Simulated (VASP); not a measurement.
# TiSi2: Si into a neighbouring Si vacancy, part 2 of 2

Wanted: the minimum-energy path in TiSi2 for this move: Si into a neighbouring Si vacancy. The start is a computed cell from the Materials Project.

VASP 6.6.1; PBEsol; plane waves and PAW (Ti, Si).

So far. Step 3 (Relax the start): The run ended after 8 ionic steps, 0.136 eV below its first step, once the forces on the free atoms met EDIFFG = -0.05. Step 4 (Relax the end): The run ended after 8 ionic steps, 0.158 eV below its first step, once the forces on the free atoms met EDIFFG = -0.05.

**5. Nudged elastic band**

Images on a straight line between the ends relax across the path, while springs keep them spaced along it.

The input, INCAR:

```
SYSTEM = Ti8Si15
PREC = Normal
ENCUT = 280
EDIFF = 1E-05
NELM = 120
ISMEAR = 1
SIGMA = 0.15
LREAL = Auto
ALGO = Fast
GGA = PS
NBANDS = 69
LASPH = .TRUE.
LWAVE = .FALSE.
LCHARG = .FALSE.
IMAGES = 3
SPRING = -5
IBRION = 3
POTIM = 0.15
NSW = 60
EDIFFG = -0.05
ISYM = 0
ISIF = 0
SMASS = 1
```

The input, POSCAR:

```
Ti8Si15
1.0
    0.0000000000      4.0793105286      4.2750034152
    4.7476752702      0.0000000000      8.5500068304
    4.7476752702      8.1586210572      0.0000000000
Ti Si
8 15
Direct
    0.7516409260      0.3732677383      0.3757601737
    0.7484194737      0.3769269719      0.8742384108
    0.7471314142      0.8749300316      0.3741193046
    0.7512577182      0.8747066478      0.8747488257
    0.5014368682      0.2482517641      0.2471219898
    0.4990228559      0.2496372787      0.7515701351
    0.4944198398      0.7538255482      0.2507954519
    0.5036043444      0.7480643115      0.7496521147
    0.4104310551      0.0445487220      0.7053824487
    0.4138478970      0.5434522304      0.2061614137
    0.4139206787      0.5425653275      0.7067805764
    0.0937035905      0.2033214567      0.0463765699
    0.0894923138      0.2033417411      0.5369974939
    0.0752084473      0.7141126499      0.0450909605
    0.0853923159      0.7068090833      0.5430683569
    0.1665350595      0.4157647565      0.0828715273
    0.1692047870      0.4147097744      0.5804596529
    0.1586593663      0.9208886277      0.0826099636
    0.1615297065      0.9201063336      0.5799331393
    0.8370829629      0.0787459600      0.4195514186
    0.8422193252      0.0819200755      0.9182550191
    0.8351872463      0.5819823290      0.4186729385
    0.8374308287      0.5811248702      0.9186351253
```

The input, KPOINTS:

```
Automatic mesh
0
Gamma
5 5 5
0 0 0
```

The input, 00/POSCAR:

```
Ti8Si15
1.0
    0.0000000000      4.0793105286      4.2750034152
    4.7476752702      0.0000000000      8.5500068304
    4.7476752702      8.1586210572      0.0000000000
Ti Si
8 15
Direct
    0.7516409260      0.3732677383      0.3757601737
    0.7484194737      0.3769269719      0.8742384108
    0.7471314142      0.8749300316      0.3741193046
    0.7512577182      0.8747066478      0.8747488257
    0.5014368682      0.2482517641      0.2471219898
    0.4990228559      0.2496372787      0.7515701351
    0.4944198398      0.7538255482      0.2507954519
    0.5036043444      0.7480643115      0.7496521147
    0.4104310551      0.0445487220      0.7053824487
    0.4138478970      0.5434522304      0.2061614137
    0.4139206787      0.5425653275      0.7067805764
    0.0937035905      0.2033214567      0.0463765699
    0.0894923138      0.2033417411      0.5369974939
    0.0752084473      0.7141126499      0.0450909605
    0.0853923159      0.7068090833      0.5430683569
    0.1665350595      0.4157647565      0.0828715273
    0.1692047870      0.4147097744      0.5804596529
    0.1586593663      0.9208886277      0.0826099636
    0.1615297065      0.9201063336      0.5799331393
    0.8370829629      0.0787459600      0.4195514186
    0.8422193252      0.0819200755      0.9182550191
    0.8351872463      0.5819823290      0.4186729385
    0.8374308287      0.5811248702      0.9186351253
```

The input, 01/POSCAR:

```
Ti8Si15
1.0
    0.0000000000      4.0793105286      4.2750034152
    4.7476752702      0.0000000000      8.5500068304
    4.7476752702      8.1586210572      0.0000000000
Ti Si
8 15
Direct
    0.7499644962      0.3740799195      0.3758367908
    0.7499340002      0.3753209170      0.8743328231
    0.7476629381      0.8749013818      0.3741833156
    0.7501500349      0.8751175908      0.8756895592
    0.5004556846      0.2486426986      0.2479943950
    0.4994320292      0.2497167917      0.7516162112
    0.4958317797      0.7522720140      0.2510172387
    0.5019225480      0.7488173815      0.7497237727
    0.4106033931      0.0448945149      0.7054697951
    0.4130706500      0.5434478650      0.2064788389
    0.4136177658      0.5426020674      0.7069211803
    0.0928099218      0.2034222772      0.0454789753
    0.0887602855      0.2036393155      0.5391644522
    0.0768106889      0.7128531624      0.0445250013
    0.0839083601      0.7075822423      0.5436428847
    0.1681074362      0.4145833947      0.0822543598
    0.1677134192      0.4154757448      0.5809525375
    0.1576244931      0.9210003109      0.0817850999
    0.1606341053      0.9205741264      0.5823266867
    0.8373264190      0.0790997674      0.4197443731
    0.7334970990      0.0720283716      0.9904603546
    0.8349182953      0.5819952934      0.4187522233
    0.8365798722      0.5811482812      0.9189444025
```

The input, 02/POSCAR:

```
Ti8Si15
1.0
    0.0000000000      4.0793105286      4.2750034152
    4.7476752702      0.0000000000      8.5500068304
    4.7476752702      8.1586210572      0.0000000000
Ti Si
8 15
Direct
    0.7482880664      0.3748921006      0.3759134078
    0.7514485268      0.3737148621      0.8744272354
    0.7481944620      0.8748727319      0.3742473266
    0.7490423516      0.8755285338      0.8766302926
    0.4994745010      0.2490336332      0.2488668002
    0.4998412024      0.2497963047      0.7516622872
    0.4972437196      0.7507184797      0.2512390254
    0.5002407516      0.7495704515      0.7497954307
    0.4107757310      0.0452403078      0.7055571415
    0.4122934030      0.5434434996      0.2067962642
    0.4133148529      0.5426388073      0.7070617842
    0.0919162531      0.2035230976      0.0445813806
    0.0880282572      0.2039368898      0.5413314106
    0.0784129305      0.7115936749      0.0439590422
    0.0824244043      0.7083554014      0.5442174126
    0.1696798128      0.4134020328      0.0816371922
    0.1662220515      0.4162417152      0.5814454221
    0.1565896198      0.9211119940      0.0809602363
    0.1597385042      0.9210419192      0.5847202341
    0.8375698751      0.0794535748      0.4199373276
    0.6247748729      0.0621366678      1.0626656902
    0.8346493442      0.5820082579      0.4188315082
    0.8357289156      0.5811716923      0.9192536796
```

The input, 03/POSCAR:

```
Ti8Si15
1.0
    0.0000000000      4.0793105286      4.2750034152
    4.7476752702      0.0000000000      8.5500068304
    4.7476752702      8.1586210572      0.0000000000
Ti Si
8 15
Direct
    0.7466116367      0.3757042818      0.3759900248
    0.7529630533      0.3721088071      0.8745216477
    0.7487259860      0.8748440820      0.3743113376
    0.7479346682      0.8759394768      0.8775710260
    0.4984933175      0.2494245677      0.2497392053
    0.5002503756      0.2498758178      0.7517083632
    0.4986556594      0.7491649455      0.2514608122
    0.4985589552      0.7503235215      0.7498670886
    0.4109480690      0.0455861008      0.7056444880
    0.4115161561      0.5434391342      0.2071136894
    0.4130119399      0.5426755472      0.7072023880
    0.0910225843      0.2036239180      0.0436837860
    0.0872962288      0.2042344642      0.5434983689
    0.0800151721      0.7103341874      0.0433930831
    0.0809404485      0.7091285604      0.5447919404
    0.1712521894      0.4122206710      0.0810200247
    0.1647306838      0.4170076856      0.5819383066
    0.1555547466      0.9212236772      0.0801353726
    0.1588429030      0.9215097119      0.5871137815
    0.8378133312      0.0798073821      0.4201302821
    0.5160526468      0.0522449639      1.1348710258
    0.8343803932      0.5820212224      0.4189107930
    0.8348779591      0.5811951033      0.9195629568
```

The input, 04/POSCAR:

```
Ti8Si15
1.0
    0.0000000000      4.0793105286      4.2750034152
    4.7476752702      0.0000000000      8.5500068304
    4.7476752702      8.1586210572      0.0000000000
Ti Si
8 15
Direct
    0.7449352069      0.3765164630      0.3760666419
    0.7544775798      0.3705027522      0.8746160600
    0.7492575099      0.8748154322      0.3743753486
    0.7468269849      0.8763504198      0.8785117595
    0.4975121339      0.2498155022      0.2506116105
    0.5006595489      0.2499553308      0.7517544393
    0.5000675993      0.7476114113      0.2516825989
    0.4968771588      0.7510765915      0.7499387466
    0.4111204070      0.0459318937      0.7057318344
    0.4107389091      0.5434347688      0.2074311146
    0.4127090270      0.5427122871      0.7073429919
    0.0901289156      0.2037247385      0.0427861914
    0.0865642005      0.2045320386      0.5456653272
    0.0816174137      0.7090746999      0.0428271239
    0.0794564927      0.7099017194      0.5453664682
    0.1728245661      0.4110393092      0.0804028572
    0.1632393160      0.4177736560      0.5824311912
    0.1545198734      0.9213353604      0.0793105089
    0.1579473018      0.9219775047      0.5895073289
    0.8380567873      0.0801611895      0.4203232366
    0.4073304206      0.0423532600      1.2070763613
    0.8341114422      0.5820341868      0.4189900778
    0.8340270026      0.5812185143      0.9198722340
```

PAW data sets: Ti and Si (PBE family, release 64).

The run is started by

```bash
> mpirun -np 3 vasp_std
```

Run time: 61 min. Hardware: 3 MPI ranks of AMD EPYC 9R45, shared host; peak memory 1.3 GiB; 2.8 h of CPU time.

Images along the path:

| image | path (A) | energy (eV) | Si21: x, y, z (Å) |
| --- | --- | --- | --- |
| 0 | 0.000 | 0.0000 | 4.749, 10.927, 4.301 |
| 1 | 0.702 | 0.3775 | 5.089, 11.012, 3.780 |
| 2 | 1.404 | 0.6946 | 5.342, 11.217, 3.202 |
| 3 | 2.106 | 0.3801 | 5.594, 11.423, 2.625 |
| 4 | 2.808 | -0.0001 | 5.932, 11.510, 2.103 |

This step gave:

| Quantity | Value |
| --- | --- |
| electronic cycles | 181 |
| path length | 2.808 Å |
| barrier | 0.6946 eV |
| barrier in the reverse direction | 0.6947 eV |
| barrier from a spline through the images | 0.6946 eV |
| reaction energy | -1.06e-4 eV |

What the program prints for this run, and its count of cycles, belong to image 1; the force that counts for the threshold is the band's, across the path.

**6. Results**

```json
{
  "hop": "Si into a neighbouring Si vacancy",
  "barrier": "0.695 eV",
  "barrier in the reverse direction": "0.695 eV",
  "barrier from a spline through the images": "0.695 eV",
  "reaction energy": "-1.1e-4 eV",
  "path length": "2.81 Å"
}
```

**Reading.** The barrier is 0.69 eV forwards and 0.69 eV backwards. With an attempt frequency of 10¹³ per second, taken as a typical value, this barrier gives about 10^1 hops a second at 300 K. Both ends are alike and an image sits at the midpoint, which is the saddle if the path is symmetric. The band met its force threshold after 39 steps. Cell and mesh are small and were not tested. The band started on a straight line, so other routes may lie lower.

[Lines on the potential files, build, host, timing and source positions are cut from VASP's logs without a mark.]

[Logs are printed without paths, hosts, clocks, repeated set-up lines and the standing remarks that a program may print on its own settings, such as how far it seeks lower states.]

[Hosts, paths, dates, database ids (printed as entryN), source tags and the programs' standing remarks are cut or masked in the printed files.]

[Runs that stopped without an error message from VASP are left out.]
